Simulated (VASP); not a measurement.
# Hf6NO16 (a cell with a defect) in VASP: a series of runs

Runs on Hf6NO16 (a cell with a defect). Level: PBE. Tasks: single point.

Program: VASP 6.6.1. These are calculated values, not measurements. Logs are shortened: lines on timing, memory, paths and dates and some standing lists are left out, and cuts for length are marked.

### Step 1. The cell of the first run

The cell holds a defect, 23 atoms: a = 7.192 Å, b = 7.352 Å, c = 7.330 Å, α = 58.66°, β = 60.82°, γ = 60.52°.

### Step 2. Single point, PBE, collinear spin

Contents of INCAR:

```
SYSTEM = Hf6NO16
PREC = Accurate ; ENCUT = 520
EDIFF = 1E-6 ; ISMEAR = -1
SIGMA = 0.01 ; LREAL = .FALSE.
LASPH = .TRUE. ; NELM = 200
ALGO = Normal ; ISIF = 2
LWAVE = .FALSE. ; LCHARG = .FALSE.
ISPIN = 2 ; MAGMOM = -0.01 0 0 0 0 0 0 0 0.1 0.1 0.04 0.01 0.33 0.31 0.15 0.03 0.13 0.1 0.15 0.19 0 0.39 0.03
LORBIT = 11 ; NUPDOWN = 2.0
LMAXMIX = 4 ; GGA = PE
NELECT = 162.0 ; NBANDS = 102
GGA_COMPAT = .FALSE.
```

Contents of KPOINTS:

```
regular mesh
0
G
  1 1 1
  0 0 0
```

Contents of POSCAR:

```
Hf6NO16
1.0
    0.0000000000      5.0697034780      5.1017273329
    5.2943205230      0.0000000000      5.1017273329
    5.2943205230      5.0697034780      0.0000000000
Hf N O
6 1 16
Direct
    0.1873392638      0.0105430928      0.0062776863
    0.7137673015      1.0283810808      0.4850555268
    0.2312081107     -0.0672477510      0.4991320501
    0.6844851573      0.4707329208     -0.0220462568
    0.2526601480      0.5005411872      0.4838692414
    0.7192421689      1.0356445945      0.9292683232
    0.0270920030      0.4474291156      1.2177301849
    0.0160617392      0.3615398504      0.1137047298
    0.5205829883      0.9024882058      0.5042389794
    0.3172022692      0.6070509762      0.6288083811
    0.8312436928      1.1000341510      0.1204639142
    0.1755217323      0.3332543879      0.3201469735
    0.7399234289      0.7792971690      0.8222067933
    0.3501946134      0.6815499543      0.0777361445
    0.8755472458      0.1246100408      0.5901475885
    0.0597471018      0.8466930384      0.3825825781
    0.5673708750      0.3565940108      0.8808530842
    0.4229532927     -0.0362545185      0.1570935208
    1.0019791387      0.3916463475      0.7447062057
    0.4191651209      0.1521462276      0.7327272166
    0.9001311289      0.6341935222      0.2245390085
    0.1030829398      0.9228416540      0.8347224848
    0.5785949436      0.3666552307      0.3204585182
```

Potentials or basis: VASP PAW PBE potentials, release 64 (Hf_pv, N, O).

The run is started by

```bash
$ cat potpaw_PBE.64/Hf_pv/POTCAR potpaw_PBE.64/N/POTCAR potpaw_PBE.64/O/POTCAR > POTCAR
$ mpirun -np 1 vasp_gam > vasp.out
```

OUTCAR:

```text
SYSTEM = Hf6NO16
   PREC = Accurate
   ENCUT = 520
   EDIFF = 1E-6
   ISMEAR = -1
   LREAL = .FALSE.
   LASPH = .TRUE.
   NELM = 200
   ISIF = 2
   ISPIN = 2
   LORBIT = 11
   NUPDOWN = 2.0
   GGA = PE
   NELECT = 162.0

 ion  position               nearest neighbor table
   1  0.187  0.011  0.006-  14 2.00  20 2.04  22 2.08  11 2.13  16 2.25  18 2.25  19 2.56   8 2.61
                             3 3.50   2 3.51   4 3.54   5 3.57   6 3.58   5 3.66   6 3.67   4 3.84
   2  0.714  0.028  0.485-   9 1.94  23 2.06  16 2.12  20 2.16  15 2.17  13 2.21  11 2.21   6 3.30
                             5 3.42   4 3.46   3 3.48   1 3.51   3 3.81   4 3.82   1 3.85
   3  0.231  0.933  0.499-  10 1.94   9 2.00  22 2.14  18 2.14  15 2.18  16 2.24  12 2.43   5 3.16
                             2 3.48   1 3.50   6 3.53   2 3.81
   4  0.684  0.471  0.978-  17 1.96  23 2.04  13 2.09  19 2.10  14 2.12  11 2.22   8 2.63   6 3.28
                             2 3.46   5 3.52   1 3.54   2 3.82   1 3.84
   5  0.253  0.501  0.484-  10 1.91  19 2.00  23 2.03  16 2.13  20 2.36  14 2.43  12 2.47   3 3.16
                             2 3.42   4 3.52   1 3.57   1 3.66
   6  0.719  0.036  0.929-  17 1.96  15 2.04  18 2.08  11 2.24  22 2.30  13 2.31  20 2.72  21 2.72
                             4 3.28   2 3.30   3 3.53   1 3.58   1 3.67
   7  0.027  0.447  0.218-  21 1.23   8 1.26  12 1.29
   8  0.016  0.362  0.114-   7 1.26   1 2.61   4 2.63
   9  0.521  0.902  0.504-   2 1.94   3 2.00
  10  0.317  0.607  0.629-   5 1.91   3 1.94
  11  0.831  0.100  0.120-   1 2.13   2 2.21   4 2.22   6 2.24
  12  0.176  0.333  0.320-   7 1.29   3 2.43   5 2.47
  13  0.740  0.779  0.822-   4 2.09   2 2.21   6 2.31
  14  0.350  0.682  0.078-   1 2.00   4 2.12   5 2.43
  15  0.876  0.125  0.590-   6 2.04   2 2.17   3 2.18
  16  0.060  0.847  0.383-   2 2.12   5 2.13   3 2.24   1 2.25
  17  0.567  0.357  0.881-   4 1.96   6 1.96
  18  0.423  0.964  0.157-   6 2.08   3 2.14   1 2.25
  19  0.002  0.392  0.745-   5 2.00   4 2.10   1 2.56
  20  0.419  0.152  0.733-   1 2.04   2 2.16   5 2.36   6 2.72
  21  0.900  0.634  0.225-   7 1.23   6 2.72
  22  0.103  0.923  0.835-   1 2.08   3 2.14   6 2.30
  23  0.579  0.367  0.320-   5 2.03   4 2.04   2 2.06

  LATTYP: Found a face centered orthorhombic cell.
 ALAT       =    10.1394069560
 B/A-ratio  =     1.0063167116
 C/A-ratio  =     1.0443057559

  Lattice vectors:

 A1 = (  -5.2943205230,   0.0000000000,  -5.1017273329)
 A2 = (  -5.2943205230,   5.0697034780,   0.0000000000)
 A3 = (   0.0000000000,   5.0697034780,  -5.1017273329)

Analysis of symmetry for initial positions (statically):
=====================================================================
 Subroutine PRICEL returns:
 Original cell was already a primitive cell.

 Routine SETGRP: Setting up the symmetry group for a
 face centered orthorhombic supercell.

 Subroutine GETGRP returns: Found  1 space group operations
 (whereof  1 operations were pure point group operations)
 out of a pool of  8 trial point group operations.

The static configuration has the point symmetry C_1 .

Analysis of symmetry for dynamics (positions and initial velocities):
=====================================================================
 Subroutine PRICEL returns:
 Original cell was already a primitive cell.

 Routine SETGRP: Setting up the symmetry group for a
 face centered orthorhombic supercell.

 Subroutine GETGRP returns: Found  1 space group operations
 (whereof  1 operations were pure point group operations)
 out of a pool of  8 trial point group operations.

The dynamic configuration has the point symmetry C_1 .

Analysis of structural, dynamic, and magnetic symmetry:
=====================================================================
 Subroutine PRICEL returns:
 Original cell was already a primitive cell.

 Routine SETGRP: Setting up the symmetry group for a
 face centered orthorhombic supercell.

 Subroutine GETGRP returns: Found  1 space group operations
 (whereof  1 operations were pure point group operations)
 out of a pool of  8 trial point group operations.

The overall configuration has the point symmetry C_1 .

 Subroutine INISYM returns: Found  1 space group operations
 (whereof  1 operations are pure point group operations),
 and found     1 'primitive' translations

----------------------------------------------------------------------------------------

                                     Primitive cell

  volume of cell :     273.8672

  direct lattice vectors                    reciprocal lattice vectors
     0.000000000  5.069703478  5.101727333    -0.094440825  0.098625098  0.098006022
     5.294320523  0.000000000  5.101727333     0.094440825 -0.098625098  0.098006022
     5.294320523  5.069703478  0.000000000     0.094440825  0.098625098 -0.098006022

  length of vectors
     7.192323347  7.352377274  7.330192573     0.168080813  0.168080813  0.168080813

  position of ions in fractional coordinates (direct lattice)
     0.187339264  0.010543093  0.006277686
     0.713767301  0.028381081  0.485055527
     0.231208111  0.932752249  0.499132050
     0.684485157  0.470732921  0.977953743
     0.252660148  0.500541187  0.483869241
     0.719242169  0.035644594  0.929268323
[... 15 lines left out ...]
     0.103082940  0.922841654  0.834722485
     0.578594944  0.366655231  0.320458518

  ion indices of the primitive-cell ions
   primitive index   ion index
                 1           1
                 2           2
                 3           3
                 4           4
                 5           5
                 6           6
[... 15 lines left out ...]
                22          22
                23          23

----------------------------------------------------------------------------------------

 KPOINTS: regular mesh

Automatic generation of k-mesh.
 Grid dimensions read from file:
 generate k-points for:    1    1    1

 Generating k-lattice:

  Cartesian coordinates                     Fractional coordinates (reciprocal lattice)
    -0.094440825  0.098625098  0.098006022     1.000000000  0.000000000  0.000000000
     0.094440825 -0.098625098  0.098006022     0.000000000  1.000000000  0.000000000
     0.094440825  0.098625098 -0.098006022     0.000000000  0.000000000  1.000000000

  Length of vectors
     0.168080813  0.168080813  0.168080813

  Shift w.r.t. Gamma in fractional coordinates (k-lattice)
     0.000000000  0.000000000  0.000000000

 Subroutine IBZKPT returns following result:
 ===========================================

 Found      1 irreducible k-points:

 Following reciprocal coordinates:
            Coordinates               Weight
  0.000000  0.000000  0.000000      1.000000
   k-points           NKPTS =      1   k-points in BZ     NKDIM =      1   number of bands    NBANDS=    102
   number of dos      NEDOS =    301   number of ions     NIONS =     23
   total plane-waves  NPLWV = 169344
   dimension x,y,z NGX =    54 NGY =   56 NGZ =   56
   dimension x,y,z NGXF=   108 NGYF=  112 NGZF=  112
   ions per type =               6   1  16
   NGX,Y,Z   is equivalent  to a cutoff of  12.48, 12.66, 12.70 a.u.
   NGXF,Y,Z  is equivalent  to a cutoff of  24.96, 25.32, 25.40 a.u.
 SYSTEM =  Hf6NO16
   PREC   = accura    normal or accurate (medium, high low for compatibility)
   ISTART =      0    job   : 0-new  1-cont  2-samecut
   ICHARG =      2    charge: 1-file 2-atom 10-const
   ISPIN  =      2    spin polarized calculation?
   LNONCOLLINEAR =      F non collinear calculations
   LSORBIT =      F    spin-orbit coupling
   LASPH  =      T    aspherical Exc in radial PAW
   ENCUT  =  520.0 eV  38.22 Ry    6.18 a.u.  13.37 13.67 13.63*2*pi/ulx,y,z
   NELM   =    200;   NELMIN=  2; NELMDL= -5     # of ELM steps
   EDIFF  = 0.1E-05   stopping-criterion for ELM
   LREAL  =      F    real-space projection
   EDIFFG = 0.1E-04   stopping-criterion for IOM
   NSW    =      0    number of steps for IOM
   IBRION =     -1    ionic relax: 0-MD 1-quasi-New 2-CG
   NFREE  =      0    steps in history (QN), initial steepest desc. (CG)
   ISIF   =      2    stress and relaxation
   ISYM   =      2    0-nonsym 1-usesym 2-fastsym
   POTIM  = 0.5000    time-step for ionic-motion
   TEBEG  =    0.0;   TEEND  =   0.0 temperature during run
   PSTRESS=    0.0 pullay stress
   NELECT =     162.0000    total number of electrons
   NUPDOWN=       2.0000    fix difference up-down
   EMIN   =  10.00;   EMAX   =-10.00  energy-range for DOS
   EFERMI =   0.00;   METHOD = LEGACY
   ISMEAR =    -1;   SIGMA  =   0.01  broadening in eV -4-tet -1-fermi 0-gaus
   EFERMI_NEDOS =   21; number of points for ismear=-14 and -15
   IALGO  =     38    algorithm
   IMIX   =      4    mixing-type and parameters
     AMIX     =   0.40;   BMIX     =  1.00
     AMIX_MAG =   1.60;   BMIX_MAG =  1.00
  volume/ion in A,a.u.               =      11.91        80.35
  Fermi-wavevector in a.u.,A,eV,Ry     =   1.374252  2.596960 25.695549  1.888570
  Thomas-Fermi vector in A             =   2.499696
   LORBIT       =     11    0 simple, 1 ext, 2 COOP (PROOUT), +10 PAW based schemes
   GGA     = PE    functional components
   LHFCALC =     F    Hartree Fock is set to
   AEXX    =    0.0000 exact exchange contribution
   IVDW    =     0    specifies the selected vdW correction
   LEPSILON=     F    determine dielectric tensor
   LRPA    =     F    only Hartree local field effects (RPA)
 spin polarized calculation
  energy-cutoff  :      520.00
  volume of cell :      273.87
 maximum number of plane-waves:      3694
 NGX is ok and might be reduce to    54
   NGX = 27   NGY = 27   NGZ = 27

 number of electron     162.0000001 magnetization       1.9999999

 Free energy of the ion-electron system (eV)
  ---------------------------------------------------
  ext. energy  EPLUGINS =         0.00000000
  ---------------------------------------------------
  free energy    TOTEN  =      -203.64851434 eV

  energy without entropy =     -203.64827745  energy(sigma->0) =     -203.64839590

 E-fermi :   2.1423     XC(G=0): -10.7964

 val. band max:        2.0778448352   @ k =   0.0000   0.0000   0.0000
 cond. band min:       2.2066803455   @ k =   0.0000   0.0000   0.0000
 fundamental gap:      0.1288355102
 Fermi energy:         2.2443857223

 spin component 1

 k-point     1 :       0.0000    0.0000    0.0000
  band No.  band energies     occupation
      1     -27.5584      1.00000
      2     -27.5528      1.00000
      3     -27.5270      1.00000
      4     -27.4872      1.00000
      5     -27.4506      1.00000
      6     -27.4116      1.00000
[... 85 lines left out ...]
     92       7.9918      0.00000
     93       8.0508      0.00000
 Fermi energy:         2.1422637923

 spin component 2

 k-point     1 :       0.0000    0.0000    0.0000
  band No.  band energies     occupation
      1     -27.5575      1.00000
      2     -27.5551      1.00000
      3     -27.5304      1.00000
      4     -27.4953      1.00000
      5     -27.4543      1.00000
      6     -27.4171      1.00000
[... 85 lines left out ...]
     92       8.0225      0.00000
     93       8.0799      0.00000
 [bands above 93 left out]

------------------------ aborting loop because EDIFF is reached ----------------------------------------

  FORCE on cell =-STRESS in cart. coord.  units (eV):
  Direction    XX          YY          ZZ          XY          YZ          ZX
  --------------------------------------------------------------------------------------
  -------------------------------------------------------------------------------------
  Total       15.8459714      8.5941848     11.6656809     -0.7510277     -0.9268555      3.8969520
  in kB       92.7020681     50.2776812     68.2465416     -4.3936608     -5.4222879     22.7979405
  external PRESSURE =      70.4087636 kB  Pullay stress =       0.0000000 kB

 VOLUME and BASIS-vectors are now :
 -----------------------------------------------------------------------------
  energy-cutoff  :      520.00
  volume of cell :      273.87
      direct lattice vectors                 reciprocal lattice vectors
     0.000000000  5.069703478  5.101727333    -0.094440825  0.098625098  0.098006022
     5.294320523  0.000000000  5.101727333     0.094440825 -0.098625098  0.098006022
     5.294320523  5.069703478  0.000000000     0.094440825  0.098625098 -0.098006022

 POSITION                                       TOTAL-FORCE (eV/Angst)
 -----------------------------------------------------------------------------------
      0.08905      0.98158      1.00954         0.199047      0.005603     -0.084688
      2.71830      6.07768      3.78624        -0.243834      0.447970     -0.220517
      7.58085      3.70261      5.93821        -0.156796     -0.222469     -0.360973
      7.66981      8.42807      5.89361        -0.135558     -0.280265      0.148999
      5.21178      3.73399      3.84263         0.094556      0.072580     -0.165718
      5.10856      8.35746      3.85123        -0.028272     -0.412060      0.027679
[... 15 lines left out ...]
      9.30511      4.75440      5.23399        -0.238751      0.110553      0.014672
      3.63780      4.55793      4.82241         0.055024     -0.111795      0.012765
 -----------------------------------------------------------------------------------
    total drift:                               -0.000504     -0.000916      0.000047

  FREE ENERGIE OF THE ION-ELECTRON SYSTEM (eV)
  ---------------------------------------------------
  free  energy   TOTEN  =      -203.6485143407 eV

  energy  without entropy=     -203.6482774519  energy(sigma->0) =     -203.64839590

 total charge

# of ion       s       p       d       tot
------------------------------------------
    1        0.319   6.599   1.522   8.441
    2        0.334   6.674   1.593   8.601
    3        0.331   6.650   1.585   8.566
    4        0.330   6.627   1.613   8.570
    5        0.330   6.614   1.629   8.572
    6        0.306   6.546   1.504   8.355
[... 15 lines left out ...]
   22        1.575   3.436   0.000   5.011
   23        1.570   3.578   0.000   5.148
--------------------------------------------------
tot         28.313  98.399   9.445 136.157

 magnetization (x)

# of ion       s       p       d       tot
------------------------------------------
    1       -0.003  -0.004  -0.026  -0.033
    2       -0.001   0.007  -0.002   0.003
    3       -0.001   0.000  -0.011  -0.011
    4       -0.002   0.000  -0.005  -0.007
    5        0.001   0.001  -0.005  -0.003
    6       -0.001   0.000  -0.010  -0.011
[... 15 lines left out ...]
   22        0.006   0.325   0.000   0.331
   23        0.000   0.024   0.000   0.024
--------------------------------------------------
tot          0.025   1.735  -0.059   1.701
```

Run time: 3.8 min. Hardware: 1 thread of Intel Xeon 8481C, shared host; peak memory 0.54 GiB.

Results:

| Quantity | Value |
| --- | --- |
| Free energy | -203.6485 eV |
| Largest force | 0.598 eV/Å |
| Net moment | 2.00 μB per cell |
| Site moments | Hf -0.03, +0.00, -0.01, -0.00 (each value once); N -0.00; O +0.00, +0.09, +0.10, +0.04, +0.01, +0.28, +0.27, +0.12, +0.02, +0.08, +0.13, +0.16, +0.33 (each value once) μB |
| Valence electrons inside the program's atomic spheres | Hf 8.44, 8.60, 8.57, 8.36 (each value once); N 3.83; O 5.10, 5.08, 5.11, 5.01, 5.04, 5.12, 5.06, 5.07, 5.05, 5.15 (each value once) |

Forces in eV/Å, atoms in the order of the input:
```
Hf   0.199  0.006 -0.085
Hf  -0.244  0.448 -0.221
Hf  -0.157 -0.222 -0.361
Hf  -0.136 -0.280  0.149
Hf   0.095  0.073 -0.166
Hf  -0.028 -0.412  0.028
N   -0.279  0.165  0.023
O   -0.232 -0.115 -0.197
O    0.485 -0.237  0.198
O    0.070 -0.050  0.059
O   -0.105  0.033 -0.038
O    0.012  0.233  0.060
O    0.057  0.142  0.049
O   -0.081 -0.069  0.113
O   -0.035  0.178  0.083
O    0.027 -0.013  0.256
O   -0.051  0.392 -0.113
O   -0.021  0.033 -0.005
O    0.016  0.102  0.111
O    0.075 -0.117 -0.058
O    0.517 -0.288  0.088
O   -0.239  0.111  0.015
O    0.055 -0.112  0.013
```

Caveat: the k points lie up to 1.06 Å⁻¹ apart, too coarse for converged energies, forces and pressures; the cell carries a net charge on a neutralising background, which shifts energy and pressure; the cell is charged against a uniform background, so pressure and absolute levels hang on convention; the standard files for N, O and F lose accuracy on very short bonds; spin-orbit coupling is left out, which moves the levels of the heavy elements; the total moment is fixed, so each spin has its own Fermi level and the state may be an excited one.

[end of part 1 of 2]
